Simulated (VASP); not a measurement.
# CdHgS2 (P-4m2) in VASP: single point with PBE

Aim: the single point of CdHgS2 with PBE.

All numbers are computed with VASP 6.6.1; they aren't measurements. Logs are shortened: lines on timing, memory, paths and dates and some standing lists are left out, and cuts for length are marked.

## 1. The cell of the first run

The structure is tetragonal, space group P-4m2 (No. 115). Conventional cell: a = 4.236 Å, b = 4.236 Å, c = 5.977 Å, α = 90.00°, β = 90.00°, γ = 90.00°. Within 3.4 Å of Cd (site symmetry -4m2) lie 4 S at 2.58 Å. Hg (site symmetry -4m2) has 4 S at 2.60 Å within 3.4 Å. S (site symmetry 2mm) has 2 Cd at 2.58 Å and 2 Hg at 2.60 Å within 3.4 Å.

## 2. Single point, PBE

Contents of INCAR:

```
SYSTEM = CdHgS2
PREC     = Accurate       ! precision mode
ENCUT    = 520            ! plane-wave cutoff, eV
EDIFF    = 1E-6           ! SCF threshold, eV
ISMEAR   = 0              ! smearing method
SIGMA    = 0.1            ! smearing width, eV
LREAL    = .FALSE.        ! projectors in reciprocal space
LASPH    = .TRUE.         ! aspherical terms in the spheres
NELM     = 100            ! most SCF steps
ALGO     = Normal         ! electronic algorithm
ISIF     = 2              ! what is computed and relaxed
LWAVE    = .FALSE.        ! write WAVECAR
LCHARG   = .FALSE.        ! write CHGCAR
GGA      = PE             ! functional
NBANDS   = 26             ! bands
```

Contents of KPOINTS:

```
regular mesh
0
G
  4 4 4
  0 0 0
```

Contents of POSCAR:

```
CdHgS2
1.0
    4.2362325596      0.0000000000      0.0000000000
    0.0000000000      4.2362325596      0.0000000000
    0.0000000000      0.0000000000      5.9765012799
Cd Hg S
1 1 2
Direct
    0.5000000000      0.5000000000      0.5000000000
    0.0000000000      0.0000000000      0.0000000000
    0.0000000000      0.5000000000      0.2532245819
    0.5000000000      0.0000000000      0.7467754181
```

Potentials or basis: VASP PAW PBE potentials, release 64 (Cd, Hg, S).

On the command line:

```console
$ cat potpaw_PBE.64/Cd/POTCAR potpaw_PBE.64/Hg/POTCAR potpaw_PBE.64/S/POTCAR > POTCAR
$ mpirun -np 1 vasp_std > vasp.out
```

OUTCAR:

```text
SYSTEM = CdHgS2
   PREC = Accurate
   ENCUT = 520
   EDIFF = 1E-6
   ISMEAR = 0
   LREAL = .FALSE.
   LASPH = .TRUE.
   NELM = 100
   ISIF = 2
   GGA = PE

 ion  position               nearest neighbor table
   1  0.500  0.500  0.500-   3 2.58   4 2.58   4 2.58   3 2.58
   2  0.000  0.000  0.000-   3 2.60   4 2.60   3 2.60   4 2.60
   3  0.000  0.500  0.253-   1 2.58   1 2.58   2 2.60   2 2.60
   4  0.500  0.000  0.747-   1 2.58   1 2.58   2 2.60   2 2.60

  LATTYP: Found a simple tetragonal cell.
 ALAT       =     4.2362325596
 C/A-ratio  =     1.4108057563

  Lattice vectors:

 A1 = (   4.2362325596,   0.0000000000,   0.0000000000)
 A2 = (   0.0000000000,   4.2362325596,   0.0000000000)
 A3 = (   0.0000000000,   0.0000000000,   5.9765012799)

Analysis of symmetry for initial positions (statically):
=====================================================================
 Subroutine PRICEL returns:
 Original cell was already a primitive cell.

 Routine SETGRP: Setting up the symmetry group for a
 simple tetragonal supercell.

 Subroutine GETGRP returns: Found  8 space group operations
 (whereof  8 operations were pure point group operations)
 out of a pool of 16 trial point group operations.

The static configuration has the point symmetry D_2d.

Analysis of symmetry for dynamics (positions and initial velocities):
=====================================================================
 Subroutine PRICEL returns:
 Original cell was already a primitive cell.

 Routine SETGRP: Setting up the symmetry group for a
 simple tetragonal supercell.

 Subroutine GETGRP returns: Found  8 space group operations
 (whereof  8 operations were pure point group operations)
 out of a pool of 16 trial point group operations.

The dynamic configuration has the point symmetry D_2d.

 Subroutine INISYM returns: Found  8 space group operations
 (whereof  8 operations are pure point group operations),
 and found     1 'primitive' translations

----------------------------------------------------------------------------------------

                                     Primitive cell

  volume of cell :     107.2523

  direct lattice vectors                    reciprocal lattice vectors
     4.236232560  0.000000000  0.000000000     0.236058806  0.000000000  0.000000000
     0.000000000  4.236232560  0.000000000     0.000000000  0.236058806  0.000000000
     0.000000000  0.000000000  5.976501280     0.000000000  0.000000000  0.167321975

  length of vectors
     4.236232560  4.236232560  5.976501280     0.236058806  0.236058806  0.167321975

  position of ions in fractional coordinates (direct lattice)
     0.500000000  0.500000000  0.500000000
     0.000000000  0.000000000  0.000000000
     0.000000000  0.500000000  0.253224582
     0.500000000  0.000000000  0.746775418

  ion indices of the primitive-cell ions
   primitive index   ion index
                 1           1
                 2           2
                 3           3
                 4           4

----------------------------------------------------------------------------------------

 KPOINTS: regular mesh

Automatic generation of k-mesh.
 Grid dimensions read from file:
 generate k-points for:    4    4    4

 Generating k-lattice:

  Cartesian coordinates                     Fractional coordinates (reciprocal lattice)
     0.059014702  0.000000000  0.000000000     0.250000000  0.000000000  0.000000000
     0.000000000  0.059014702  0.000000000     0.000000000  0.250000000  0.000000000
     0.000000000  0.000000000  0.041830494     0.000000000  0.000000000  0.250000000

  Length of vectors
     0.059014702  0.059014702  0.041830494

  Shift w.r.t. Gamma in fractional coordinates (k-lattice)
     0.000000000  0.000000000  0.000000000

 Subroutine IBZKPT returns following result:
 ===========================================

 Found     18 irreducible k-points:

 Following reciprocal coordinates:
            Coordinates               Weight
  0.000000  0.000000  0.000000      1.000000
  0.250000  0.000000  0.000000      4.000000
  0.500000  0.000000  0.000000      2.000000
  0.250000  0.250000  0.000000      4.000000
  0.500000  0.250000  0.000000      4.000000
  0.500000  0.500000  0.000000      1.000000
[... 10 lines left out ...]
  0.500000  0.250000  0.500000      4.000000
  0.500000  0.500000  0.500000      1.000000
   k-points           NKPTS =     18   k-points in BZ     NKDIM =     18   number of bands    NBANDS=     26
   number of dos      NEDOS =    301   number of ions     NIONS =      4
   total plane-waves  NPLWV =  49152
   dimension x,y,z NGX =    32 NGY =   32 NGZ =   48
   dimension x,y,z NGXF=    64 NGYF=   64 NGZF=   96
   ions per type =               1   1   2
   NGX,Y,Z   is equivalent  to a cutoff of  12.56, 12.56, 13.35 a.u.
   NGXF,Y,Z  is equivalent  to a cutoff of  25.12, 25.12, 26.70 a.u.
 SYSTEM =  CdHgS2
   PREC   = accura    normal or accurate (medium, high low for compatibility)
   ISTART =      0    job   : 0-new  1-cont  2-samecut
   ICHARG =      2    charge: 1-file 2-atom 10-const
   ISPIN  =      1    spin polarized calculation?
   LNONCOLLINEAR =      F non collinear calculations
   LSORBIT =      F    spin-orbit coupling
   LASPH  =      T    aspherical Exc in radial PAW
   ENCUT  =  520.0 eV  38.22 Ry    6.18 a.u.   7.88  7.88 11.11*2*pi/ulx,y,z
   NELM   =    100;   NELMIN=  2; NELMDL= -5     # of ELM steps
   EDIFF  = 0.1E-05   stopping-criterion for ELM
   LREAL  =      F    real-space projection
   EDIFFG = 0.1E-04   stopping-criterion for IOM
   NSW    =      0    number of steps for IOM
   IBRION =     -1    ionic relax: 0-MD 1-quasi-New 2-CG
   NFREE  =      0    steps in history (QN), initial steepest desc. (CG)
   ISIF   =      2    stress and relaxation
   ISYM   =      2    0-nonsym 1-usesym 2-fastsym
   POTIM  = 0.5000    time-step for ionic-motion
   TEBEG  =    0.0;   TEEND  =   0.0 temperature during run
   PSTRESS=    0.0 pullay stress
   NELECT =      36.0000    total number of electrons
   NUPDOWN=      -1.0000    fix difference up-down
   EMIN   =  10.00;   EMAX   =-10.00  energy-range for DOS
   EFERMI =   0.00;   METHOD = LEGACY
   ISMEAR =     0;   SIGMA  =   0.10  broadening in eV -4-tet -1-fermi 0-gaus
   EFERMI_NEDOS =   21; number of points for ismear=-14 and -15
   IALGO  =     38    algorithm
   IMIX   =      4    mixing-type and parameters
     AMIX     =   0.40;   BMIX     =  1.00
     AMIX_MAG =   1.60;   BMIX_MAG =  1.00
  volume/ion in A,a.u.               =      26.81       180.94
  Fermi-wavevector in a.u.,A,eV,Ry     =   1.137732  2.150003 17.611858  1.294435
  Thomas-Fermi vector in A             =   2.274437
   LORBIT       =      0    0 simple, 1 ext, 2 COOP (PROOUT), +10 PAW based schemes
   GGA     = PE    functional components
   LHFCALC =     F    Hartree Fock is set to
   AEXX    =    0.0000 exact exchange contribution
   IVDW    =     0    specifies the selected vdW correction
   LEPSILON=     F    determine dielectric tensor
   LRPA    =     F    only Hartree local field effects (RPA)
 non-spin polarized calculation
 Gauss-broadening in eV      SIGMA  =   0.10
  energy-cutoff  :      520.00
  volume of cell :      107.25
 maximum number of plane-waves:      2916
 NGX is ok and might be reduce to    32
   NGX = 15   NGY = 15   NGZ = 23

 number of electron      36.0000013 magnetization

 Free energy of the ion-electron system (eV)
  ---------------------------------------------------
  ext. energy  EPLUGINS =         0.00000000
  ---------------------------------------------------
  free energy    TOTEN  =       -10.65841749 eV

  energy without entropy =      -10.65731402  energy(sigma->0) =      -10.65786575

 E-fermi :   1.2008     XC(G=0):  -8.8779

 val. band max:        1.0878463761   @ k =   0.0000   0.0000   0.0000
 cond. band min:       1.2786969645   @ k =   0.0000   0.0000   0.0000
 fundamental gap:      0.1908505885
 Fermi energy:         1.2008268794

 k-point     1 :       0.0000    0.0000    0.0000
  band No.  band energies     occupation
      1     -11.2747      2.00000
      2     -10.7285      2.00000
      3      -6.5588      2.00000
      4      -6.5588      2.00000
      5      -6.4084      2.00000
      6      -6.4014      2.00000
[... 18 lines left out ...]
     25       9.7412      0.00000
     26      11.1974      0.00000

 k-point     2 :       0.2500    0.0000    0.0000
  band No.  band energies     occupation
      1     -11.1282      2.00000
      2     -10.7408      2.00000
      3      -6.5447      2.00000
      4      -6.5265      2.00000
      5      -6.3537      2.00000
      6      -6.3191      2.00000
[... 18 lines left out ...]
     25       9.2760      0.00000
     26       9.7579      0.00000

 k-point     3 :       0.5000    0.0000    0.0000
  band No.  band energies     occupation
      1     -10.8872      2.00000
      2     -10.8432      2.00000
      3      -6.5297      2.00000
      4      -6.4700      2.00000
      5      -6.3160      2.00000
      6      -6.2875      2.00000
[... 18 lines left out ...]
     25       8.4240      0.00000
     26       8.5917      0.00000

 k-point     4 :       0.2500    0.2500    0.0000
  band No.  band energies     occupation
      1     -11.0037      2.00000
      2     -10.7303      2.00000
      3      -6.5155      2.00000
      4      -6.4660      2.00000
      5      -6.3358      2.00000
      6      -6.2910      2.00000
[... 18 lines left out ...]
     25       8.8871      0.00000
     26       9.0878      0.00000
[... 322 lines left out ...]
      1     -10.8833      2.00000
      2     -10.8468      2.00000
      3      -6.5280      2.00000
      4      -6.4264      2.00000
      5      -6.3336      2.00000
      6      -6.2914      2.00000
[... 18 lines left out ...]
     25       8.5026      0.00000
     26       8.5248      0.00000

 k-point    17 :       0.5000    0.2500    0.5000
  band No.  band energies     occupation
      1     -10.8074      2.00000
      2     -10.7859      2.00000
      3      -6.4903      2.00000
      4      -6.3699      2.00000
      5      -6.3640      2.00000
      6      -6.2227      2.00000
[... 18 lines left out ...]
     25       9.0534      0.00000
     26       9.2682      0.00000

 k-point    18 :       0.5000    0.5000    0.5000
  band No.  band energies     occupation
      1     -10.7309      2.00000
      2     -10.7309      2.00000
      3      -6.4107      2.00000
      4      -6.4095      2.00000
      5      -6.2706      2.00000
      6      -6.2052      2.00000
[... 18 lines left out ...]
     25       9.0181      0.00000
     26       9.1956      0.00000

------------------------ aborting loop because EDIFF is reached ----------------------------------------

  FORCE on cell =-STRESS in cart. coord.  units (eV):
  Direction    XX          YY          ZZ          XY          YZ          ZX
  --------------------------------------------------------------------------------------
  -------------------------------------------------------------------------------------
  Total       -0.2357422     -0.2357422     -0.3328863      0.0000000      0.0000000      0.0000000
  in kB       -3.5216097     -3.5216097     -4.9727875      0.0000000      0.0000000      0.0000000
  external PRESSURE =      -4.0053357 kB  Pullay stress =       0.0000000 kB

 VOLUME and BASIS-vectors are now :
 -----------------------------------------------------------------------------
  energy-cutoff  :      520.00
  volume of cell :      107.25
      direct lattice vectors                 reciprocal lattice vectors
     4.236232560  0.000000000  0.000000000     0.236058806  0.000000000  0.000000000
     0.000000000  4.236232560  0.000000000     0.000000000  0.236058806  0.000000000
     0.000000000  0.000000000  5.976501280     0.000000000  0.000000000  0.167321975

 POSITION                                       TOTAL-FORCE (eV/Angst)
 -----------------------------------------------------------------------------------
      2.11812      2.11812      2.98825         0.000000     -0.000000      0.000000
      0.00000      0.00000      0.00000        -0.000000      0.000000      0.000000
      0.00000      2.11812      1.51340         0.000000      0.000000      0.028575
      2.11812      0.00000      4.46310         0.000000      0.000000     -0.028575
 -----------------------------------------------------------------------------------
    total drift:                                0.000000      0.000000     -0.000000

  FREE ENERGIE OF THE ION-ELECTRON SYSTEM (eV)
  ---------------------------------------------------
  free  energy   TOTEN  =       -10.6584174857 eV

  energy  without entropy=      -10.6573140227  energy(sigma->0) =      -10.65786575
```

Wall time 39 s (1 thread of AMD EPYC 7R43 (Zen 3), shared host); peak memory 0.19 GiB.

What came out:

- Free energy: -10.6584 eV
- Pressure: -0.4 GPa
- Largest force: 0.029 eV/Å
- Band gap on the k mesh: 0.19 eV

Forces in eV/Å, atoms in the order of the input:
```
Cd   0.000  0.000  0.000
Hg   0.000  0.000  0.000
S    0.000  0.000  0.029
S    0.000  0.000 -0.029
```

Stress tensor (GPa, compression positive):
```
-0.35  0.00  0.00
 0.00 -0.35  0.00
 0.00  0.00 -0.50
```

Levels at points of the mesh, in eV from the valence-band top:
| k point | band 15 | band 16 | band 17 | band 18 | band 19 | band 20 | band 21 | band 22 |
| --- | --- | --- | --- | --- | --- | --- | --- | --- |
| (0.00, 0.00, 0.00) | -1.88 | -0.03 | 0.00 | 0.00 | 0.19 | 3.62 | 3.69 | 6.32 |
| (0.50, 0.00, 0.00) | -2.02 | -1.86 | -0.90 | -0.65 | 2.90 | 3.78 | 5.93 | 6.13 |
| (0.50, 0.50, 0.00) | -1.93 | -1.85 | -1.85 | -1.77 | 3.08 | 3.61 | 3.61 | 4.26 |
| (0.00, 0.00, 0.50) | -1.18 | -1.18 | -0.82 | -0.82 | 2.55 | 3.14 | 4.37 | 4.67 |
| (0.50, 0.00, 0.50) | -0.91 | -0.83 | -0.69 | -0.62 | 1.74 | 2.69 | 6.77 | 6.83 |
| (0.50, 0.50, 0.50) | -2.21 | -2.21 | -2.10 | -1.95 | 3.83 | 4.88 | 5.40 | 5.40 |

Caveat: spin-orbit coupling is left out, which moves the levels of the heavy elements.
